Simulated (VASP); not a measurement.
# SnAu (Yuanjiangite) (P6_3/mmc) in VASP: further runs, part 2 of 2

VASP 6.6.1.

## (5) Relaxation of cell and atoms, PBEsol

This run uses another cell than the first one, of 22.21 Å³/atom, 1.009 times its volume.

The input, INCAR:

```
SYSTEM = SnAu
PREC = Accurate ; ENCUT = 600
EDIFF = 1E-6 ; ISMEAR = 1
SIGMA = 0.1 ; LREAL = .False.
LASPH = .True. ; NELM = 80
ALGO = Normal ; ISIF = 3
LWAVE = .False. ; LCHARG = .False.
GGA = PS ; IBRION = 2
NSW = 90 ; EDIFFG = -0.01
KPAR = 4
```

The input, KPOINTS:

```
regular mesh
0
Gamma
  12 12 7
  0 0 0
```

The input, POSCAR:

```
SnAu
1.0
    4.3140000000      0.0000000000      0.0000000000
   -2.1570000000      3.7360335919      0.0000000000
    0.0000000000      0.0000000000      5.5120000000
Sn Au
2 2
Direct
    0.3333333333      0.6666666667      0.2500000000
    0.6666666667      0.3333333333      0.7500000000
    0.0000000000      0.0000000000      0.0000000000
    0.0000000000      0.0000000000      0.5000000000
```

Potentials or basis: VASP PAW PBE potentials, release 64 (Sn_d, Au).

Launch:

```bash
> cat potpaw_PBE.64/Sn_d/POTCAR potpaw_PBE.64/Au/POTCAR > POTCAR
> mpirun -np 4 vasp_std > vasp.out
```

OUTCAR:

```text
SYSTEM = SnAu
   PREC = Accurate
   ENCUT = 600
   EDIFF = 1E-6
   ISMEAR = 1
   LREAL = .False.
   LASPH = .True.
   NELM = 80
   ISIF = 3
   GGA = PS
   IBRION = 2
   NSW = 90
   EDIFFG = -0.01

 ion  position               nearest neighbor table
   1  0.333  0.667  0.250-   3 2.85   4 2.85   3 2.85   4 2.85   3 2.85   4 2.85   2 3.71   2 3.71
                             2 3.71   2 3.71   2 3.71   2 3.71
   2  0.667  0.333  0.750-   3 2.85   4 2.85   3 2.85   4 2.85   3 2.85   4 2.85   1 3.71   1 3.71
                             1 3.71   1 3.71   1 3.71   1 3.71
   3  0.000  0.000  0.000-   4 2.76   4 2.76   1 2.85   2 2.85   1 2.85   2 2.85   2 2.85   1 2.85

   4  0.000  0.000  0.500-   3 2.76   3 2.76   1 2.85   2 2.85   1 2.85   2 2.85   2 2.85   1 2.85

  LATTYP: Found a hexagonal cell.
 ALAT       =     4.3140000000
 C/A-ratio  =     1.2777005100

  Lattice vectors:

 A1 = (   4.3140000000,   0.0000000000,   0.0000000000)
 A2 = (  -2.1570000000,   3.7360335919,   0.0000000000)
 A3 = (   0.0000000000,   0.0000000000,   5.5120000000)

Analysis of symmetry for initial positions (statically):
=====================================================================
 Subroutine PRICEL returns:
 Original cell was already a primitive cell.

 Routine SETGRP: Setting up the symmetry group for a
 hexagonal supercell.

 Subroutine GETGRP returns: Found 24 space group operations
 (whereof 12 operations were pure point group operations)
 out of a pool of 24 trial point group operations.

The static configuration has the point symmetry D_3d.
 The point group associated with its full space group is D_6h.

Analysis of symmetry for dynamics (positions and initial velocities):
=====================================================================
 Subroutine PRICEL returns:
 Original cell was already a primitive cell.

 Routine SETGRP: Setting up the symmetry group for a
 hexagonal supercell.

 Subroutine GETGRP returns: Found 24 space group operations
 (whereof 12 operations were pure point group operations)
 out of a pool of 24 trial point group operations.

The dynamic configuration has the point symmetry D_3d.
 The point group associated with its full space group is D_6h.

 Subroutine INISYM returns: Found 24 space group operations
 (whereof 12 operations are pure point group operations),
 and found     1 'primitive' translations

----------------------------------------------------------------------------------------

                                     Primitive cell

  volume of cell :      88.8383

  direct lattice vectors                    reciprocal lattice vectors
     4.314000000  0.000000000  0.000000000     0.231803431  0.133831773  0.000000000
    -2.157000000  3.736033592  0.000000000     0.000000000  0.267663546  0.000000000
     0.000000000  0.000000000  5.512000000     0.000000000  0.000000000  0.181422351

  length of vectors
     4.314000000  4.314000000  5.512000000     0.267663546  0.267663546  0.181422351

  position of ions in fractional coordinates (direct lattice)
[... 39 lines left out ...]
            Coordinates               Weight
  0.000000  0.000000  0.000000      1.000000
  0.083333  0.000000  0.000000      6.000000
  0.166667  0.000000  0.000000      6.000000
  0.250000  0.000000  0.000000      6.000000
  0.333333  0.000000  0.000000      6.000000
  0.416667  0.000000  0.000000      6.000000
[... 16 lines left out ...]
  0.250000  0.000000  0.142857     12.000000
  0.333333  0.000000  0.142857     12.000000
 [... further k-points ...]
   k-points           NKPTS =     76   k-points in BZ     NKDIM =     76   number of bands    NBANDS=     30
   number of dos      NEDOS =    301   number of ions     NIONS =      4
   total plane-waves  NPLWV =  62208
   dimension x,y,z NGX =    36 NGY =   36 NGZ =   48
   dimension x,y,z NGXF=    72 NGYF=   72 NGZF=   96
   ions per type =               2   2
   NGX,Y,Z   is equivalent  to a cutoff of  13.87, 13.87, 14.48 a.u.
   NGXF,Y,Z  is equivalent  to a cutoff of  27.75, 27.75, 28.95 a.u.
 SYSTEM =  SnAu
   PREC   = accura    normal or accurate (medium, high low for compatibility)
   ISTART =      0    job   : 0-new  1-cont  2-samecut
   ICHARG =      2    charge: 1-file 2-atom 10-const
   ISPIN  =      1    spin polarized calculation?
   LNONCOLLINEAR =      F non collinear calculations
   LSORBIT =      F    spin-orbit coupling
   LASPH  =      T    aspherical Exc in radial PAW
   ENCUT  =  600.0 eV  44.10 Ry    6.64 a.u.   8.62  8.62 11.01*2*pi/ulx,y,z
   NELM   =     80;   NELMIN=  2; NELMDL= -5     # of ELM steps
   EDIFF  = 0.1E-05   stopping-criterion for ELM
   LREAL  =      F    real-space projection
   EDIFFG = -.1E-01   stopping-criterion for IOM
   NSW    =     90    number of steps for IOM
   IBRION =      2    ionic relax: 0-MD 1-quasi-New 2-CG
   NFREE  =      1    steps in history (QN), initial steepest desc. (CG)
   ISIF   =      3    stress and relaxation
   ISYM   =      2    0-nonsym 1-usesym 2-fastsym
   POTIM  = 0.5000    time-step for ionic-motion
   TEBEG  =    0.0;   TEEND  =   0.0 temperature during run
   PSTRESS=    0.0 pullay stress
   NELECT =      50.0000    total number of electrons
   NUPDOWN=      -1.0000    fix difference up-down
   EMIN   =  10.00;   EMAX   =-10.00  energy-range for DOS
   EFERMI =   0.00;   METHOD = LEGACY
   ISMEAR =     1;   SIGMA  =   0.10  broadening in eV -4-tet -1-fermi 0-gaus
   EFERMI_NEDOS =   21; number of points for ismear=-14 and -15
   IALGO  =     38    algorithm
   IMIX   =      4    mixing-type and parameters
     AMIX     =   0.40;   BMIX     =  1.00
     AMIX_MAG =   1.60;   BMIX_MAG =  1.00
  volume/ion in A,a.u.               =      22.21       149.88
  Fermi-wavevector in a.u.,A,eV,Ry     =   1.351652  2.554251 24.857331  1.826962
  Thomas-Fermi vector in A             =   2.479056
   LORBIT       =      0    0 simple, 1 ext, 2 COOP (PROOUT), +10 PAW based schemes
   GGA     = PS    functional components
   LHFCALC =     F    Hartree Fock is set to
   AEXX    =    0.0000 exact exchange contribution
   IVDW    =     0    specifies the selected vdW correction
   LEPSILON=     F    determine dielectric tensor
   LRPA    =     F    only Hartree local field effects (RPA)
 conjugate gradient relaxation of ions
 non-spin polarized calculation
 Methfessel and Paxton  Order N= 1 SIGMA  =   0.10
  energy-cutoff  :      600.00
  volume of cell :       88.84
 maximum number of plane-waves:      2992
 NGX is ok and might be reduce to    36
   NGX = 17   NGY = 17   NGZ = 23

--------------------------------------- Ionic step        1  -------------------------------------------

 number of electron      50.0000008 magnetization

 Free energy of the ion-electron system (eV)
  ---------------------------------------------------
  ext. energy  EPLUGINS =         0.00000000
  ---------------------------------------------------
  free energy    TOTEN  =       -17.14525077 eV

  energy without entropy =      -17.14449157  energy(sigma->0) =      -17.14499771

------------------------ aborting loop because EDIFF is reached ----------------------------------------

  FORCE on cell =-STRESS in cart. coord.  units (eV):
  Direction    XX          YY          ZZ          XY          YZ          ZX
  --------------------------------------------------------------------------------------
  -------------------------------------------------------------------------------------
  Total        0.6942060      0.6942060      1.0635381     -0.0000000      0.0000000     -0.0000000
  in kB       12.5198407     12.5198407     19.1806583     -0.0000000      0.0000000     -0.0000000
  external PRESSURE =      14.7401133 kB  Pullay stress =       0.0000000 kB
[... 177 lines left out ...]
--------------------------------------- Ionic step        6  -------------------------------------------

 number of electron      49.9999998 magnetization

 Free energy of the ion-electron system (eV)
  ---------------------------------------------------
  ext. energy  EPLUGINS =         0.00000000
  ---------------------------------------------------
  free energy    TOTEN  =       -17.15224899 eV

  energy without entropy =      -17.15074477  energy(sigma->0) =      -17.15174758

 E-fermi :   8.3859     XC(G=0): -11.2060

 val. band max:        8.3792071160   @ k =   0.1667   0.1667   0.4286
 cond. band min:       8.3985056531   @ k =   0.4167   0.1667   0.2857
 fundamental gap:      0.0192985371
 Fermi energy:         8.3859175629

 k-point     1 :       0.0000    0.0000    0.0000
  band No.  band energies     occupation
      1     -13.1552      2.00000
      2     -13.1552      2.00000
      3     -13.1368      2.00000
      4     -13.1368      2.00000
      5     -13.1302      2.00000
      6     -13.1302      2.00000
[... 781 lines left out ...]
     29      12.0772      0.00000
     30      12.5854      0.00000

 [... further k-points ...]
[... 5 lines left out ...]
  --------------------------------------------------------------------------------------
  -------------------------------------------------------------------------------------
  Total       -0.0189186     -0.0189186     -0.0198281     -0.0000000      0.0000000      0.0000000
  in kB       -0.3358349     -0.3358349     -0.3519801     -0.0000000      0.0000000      0.0000000
  external PRESSURE =      -0.3412166 kB  Pullay stress =       0.0000000 kB
[... 19 lines left out ...]
  FREE ENERGIE OF THE ION-ELECTRON SYSTEM (eV)
  ---------------------------------------------------
  free  energy   TOTEN  =       -17.1522489903 eV

  energy  without entropy=      -17.1507447713  energy(sigma->0) =      -17.15174758

 reached required accuracy - stopping structural energy minimisation
```

OSZICAR:

```text
N       E                     dE             d eps       ncg     rms          rms(c)
DAV:   1     0.543689484517E+03    0.54369E+03   -0.26808E+04  4772   0.264E+03
DAV:   2     0.506414087817E+02   -0.49305E+03   -0.47684E+03  4602   0.673E+02
[... 45 lines left out ...]
   5 F= -.17152203E+02 E0= -.17151708E+02  d E =-.128830E-03
       N       E                     dE             d eps       ncg     rms          rms(c)
DAV:   1    -0.171529059024E+02   -0.70337E-03   -0.27177E-02  4950   0.116E+00    0.147E-01
DAV:   2    -0.171524444795E+02    0.46142E-03   -0.85878E-04  5256   0.353E-01    0.778E-02
DAV:   3    -0.171522706775E+02    0.17380E-03   -0.15442E-04  6012   0.140E-01    0.291E-02
DAV:   4    -0.171522482697E+02    0.22408E-04   -0.48584E-05  6410   0.689E-02    0.869E-03
DAV:   5    -0.171522489903E+02   -0.72061E-06   -0.94073E-06  4730   0.274E-02
   6 F= -.17152249E+02 E0= -.17151748E+02  d E =-.174571E-03
```

Run time: 97 s. Hardware: 4 MPI ranks of Intel Xeon Platinum 8559C (Emerald Rapids), shared host; peak memory 0.39 GiB.

What came out:

```yaml
Free_energy: -17.1522 eV
Relaxed_volume: 22.56 Å³/atom
Relaxed_cell: a = 4.328 Å, b = 4.328 Å, c = 5.563 Å, α = 90.00°, β = 90.00°, γ = 120.00°
Space_group_after_relaxing_to_0.05_Å: P6_3/mmc (No. 194)
Energy_gained_by_relaxing: 1.7 meV/atom
Ionic_steps: 6
Pressure_after_relaxing: 0.0 GPa
Band_gap_on_the_k_mesh: none (metal or under the smearing width)
```

The path:
| step | energy change (eV) | largest force (eV/Å) | pressure (GPa) | volume (Å³) |
| --- | --- | --- | --- | --- |
| 1 | 0.0000 | 0.0000 | 1.47 | 88.84 |
| 2 | -0.0022 | 0.0000 | -1.21 | 91.49 |
| 3 | -0.0068 | 0.0000 | -0.02 | 90.28 |
| 4 | -0.0068 | 0.0000 | -0.07 | 90.31 |
| 5 | -0.0070 | 0.0000 | -0.05 | 90.28 |
| 6 | -0.0070 | 0.0000 | -0.03 | 90.26 |

Final structure:
```cif
data_structure
_symmetry_space_group_name_H-M 'P 1'
_symmetry_Int_Tables_number 1
_cell_length_a 4.3283
_cell_length_b 4.3283
_cell_length_c 5.5630
_cell_angle_alpha 90.000
_cell_angle_beta 90.000
_cell_angle_gamma 120.000
_cell_volume 90.26
loop_
_atom_site_label
_atom_site_type_symbol
_atom_site_fract_x
_atom_site_fract_y
_atom_site_fract_z
_atom_site_occupancy
Sn1 Sn 0.33333 0.66667 0.25000 1
Sn2 Sn 0.66667 0.33333 0.75000 1
Au1 Au 0.00000 0.00000 0.00000 1
Au2 Au 0.00000 0.00000 0.50000 1
```

Caveat: the PAW data sets were made with another functional, which shifts forces and pressure a little.

## (6) The runs side by side

| level | potentials or basis | gap on the mesh (eV) | pressure (GPa) | relaxed volume (Å³/atom) |
| --- | --- | --- | --- | --- |
| LDA | VASP PAW LDA potentials, release 64 (Sn_d, Au) | none | 0.0 | 22.01 |
| r2SCAN | VASP PAW PBE potentials, release 64 (Sn_d, Au) | none | 0.0 | - |
| PBEsol | VASP PAW PBE potentials, release 64 (Sn_d, Au) | none | 0.0 | 22.56 |

Alike in all rows: task relaxation of cell and atoms; no spin polarisation; cell relaxed; k mesh 12 × 12 × 7; cutoff (eV) 600; smearing methfessel-paxton 0.1 eV.

Caveats: the PAW data sets were made with another functional, which shifts forces and pressure a little (some runs); the relaxation stopped at its first step, so nothing moved (some runs).

Total energies depend on the potentials used, so only differences within one code and one set of settings carry meaning.
